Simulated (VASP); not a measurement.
# KLuTeS: gap on the k-mesh against volume scale, fitted and tested on a withheld row

System: KLuTeS, 1 Lu, 1 Te, 1 K and 1 S in the cell, space group P3m1. It takes the structure of a Materials Project entry for LuCuS2 (space group 156 there), with some of its atoms replaced by other elements, volume scaled by an estimate. From the study “KLuTeS with LDA: from relaxation to properties”.

Method: LDA, 4f electrons in the core; plane waves and PAW (Lu_3, Te, K_sv, S); invented cell (VASP 6.6.1). Settings shared by all rows: PAW release PBE 64, 6×6×3 k-mesh, ENCUT 400 eV, ISMEAR -1, SIGMA 0.05 eV. Spin-orbit coupling is left out, and with elements this heavy it would split and shift bands near the edges, and it can change the kind of a small gap. All values are for a static lattice at zero temperature.

Computed values, one withheld:

```csv
volume scale,gap on the k-mesh (eV)
0.94,1.2592
0.96,?
0.98,1.2531
1,1.2468
1.02,1.2388
1.04,1.2291
1.06,1.2179
```

Q: Fit the rows given and predict the gap on the k-mesh at volume scale = 0.96.

**Law.** While the same band edges bound the gap, it moves smoothly with the deformation; a parabola in u = ln(V/1) holds the slope and its change. In symbols, E_g = c0 + c1 u + c2 u², with gap on the k-mesh in eV.

**Fit.** Least squares on 6 rows gives c0 = 1.24683, c1 = -0.35356 and c2 = -2.47328.

```csv
volume scale,u,computed,fit,computed − fit
0.94,-0.061875,1.2592,1.25924,-0.00004
0.98,-0.020203,1.2531,1.25296,0.00014
1,0,1.2468,1.24683,-0.00003
1.02,0.019803,1.2388,1.23886,-0.00006
1.04,0.039221,1.2291,1.22916,-0.00006
1.06,0.058269,1.2179,1.21783,0.00007
```

The slope at u = 0 is -0.354 eV per unit of ln V, the volume deformation potential of the gap.

**Prediction.** At volume scale = 0.96, u = -0.040822, so the law predicts 1.25714 eV. The computed value is 1.2571 eV, within one unit of its last digit of the prediction. The row lies between fitted rows, so this is an interpolation. The miss is of the size of the rounding of the printed values.

Measured cost of this study's runs, whether or not they are used above (VASP, SCF, LDA, KLuTeS, 4 atoms, k-mesh 6×6×3, cutoff 400 eV): 5 runs, 9 to 9.4 s each, on 2 MPI ranks of Intel Xeon 6975P-C (Granite Rapids), shared host.

[Lines on the potential files, build, host, timing and source positions are cut from VASP's logs without a mark.]

[Logs are printed without paths, hosts, clocks, repeated set-up lines and the standing remarks that a program may print on its own settings, such as how far it seeks lower states.]

[Hosts, paths, dates, database ids (printed as entryN), source tags and the programs' standing remarks are cut or masked in the printed files.]

[A measured line is paired with the nearest computed mode of its activity, which favours agreement.]

[In band tables of VASP the shares of atoms and orbitals are scaled to a sum of 1 inside the atoms' spheres.]
